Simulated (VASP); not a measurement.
TiSeS, 3 atoms in the cell. Symmetry: P3m1, No. 156, trigonal system. The conventional cell has a = 3.488 Å, b = 3.488 Å, c = 6.182 Å, α = 90.00°, β = 90.00°, γ = 120.00°. Se (site symmetry 3m) is surrounded by 3 Ti at 2.57 Å. Ti (site symmetry 3m) has 3 S at 2.41 Å and 3 Se at 2.57 Å as nearest neighbours. S (site symmetry 3m) has 3 Ti at 2.41 Å as nearest neighbours. The cell comes from a database or a generator and needn't be the stable form of this composition.

| Item | Value |
| --- | --- |
| Program | VASP 6.6.1 |
| Task | single point |
| Functional | PBEsol |
| Potentials or basis | VASP PAW PBE potentials, release 64 (Se, Ti_sv, S) |
| Cutoff | 520 eV |
| k mesh | 9 × 9 × 5 |
| Occupations | fermi-dirac, width 0.05 eV |
| Spin | no spin polarisation |
| Ladder | free |
| Further INCAR settings | ALGO = Normal; EDIFF = 1e-07; NBANDS = 19 |

Potentials or basis: VASP PAW PBE potentials, release 64 (Se, Ti_sv, S).

Command:

```console
$ cat potpaw_PBE.64/Se/POTCAR potpaw_PBE.64/Ti_sv/POTCAR potpaw_PBE.64/S/POTCAR > POTCAR
$ mpirun -np 1 vasp_std > vasp.out
```

Hardware: 1 thread of Intel(R) Xeon(R) Platinum 8488C (Sapphire Rapids) (shared host).

**Question.** Estimate the wall time of this run.

**Answer.** Wall time 45 s on 1 thread of Intel(R) Xeon(R) Platinum 8488C (Sapphire Rapids), with other jobs on the host, peak memory 0.23 GiB. Counts: scf iterations 17, k points 50.
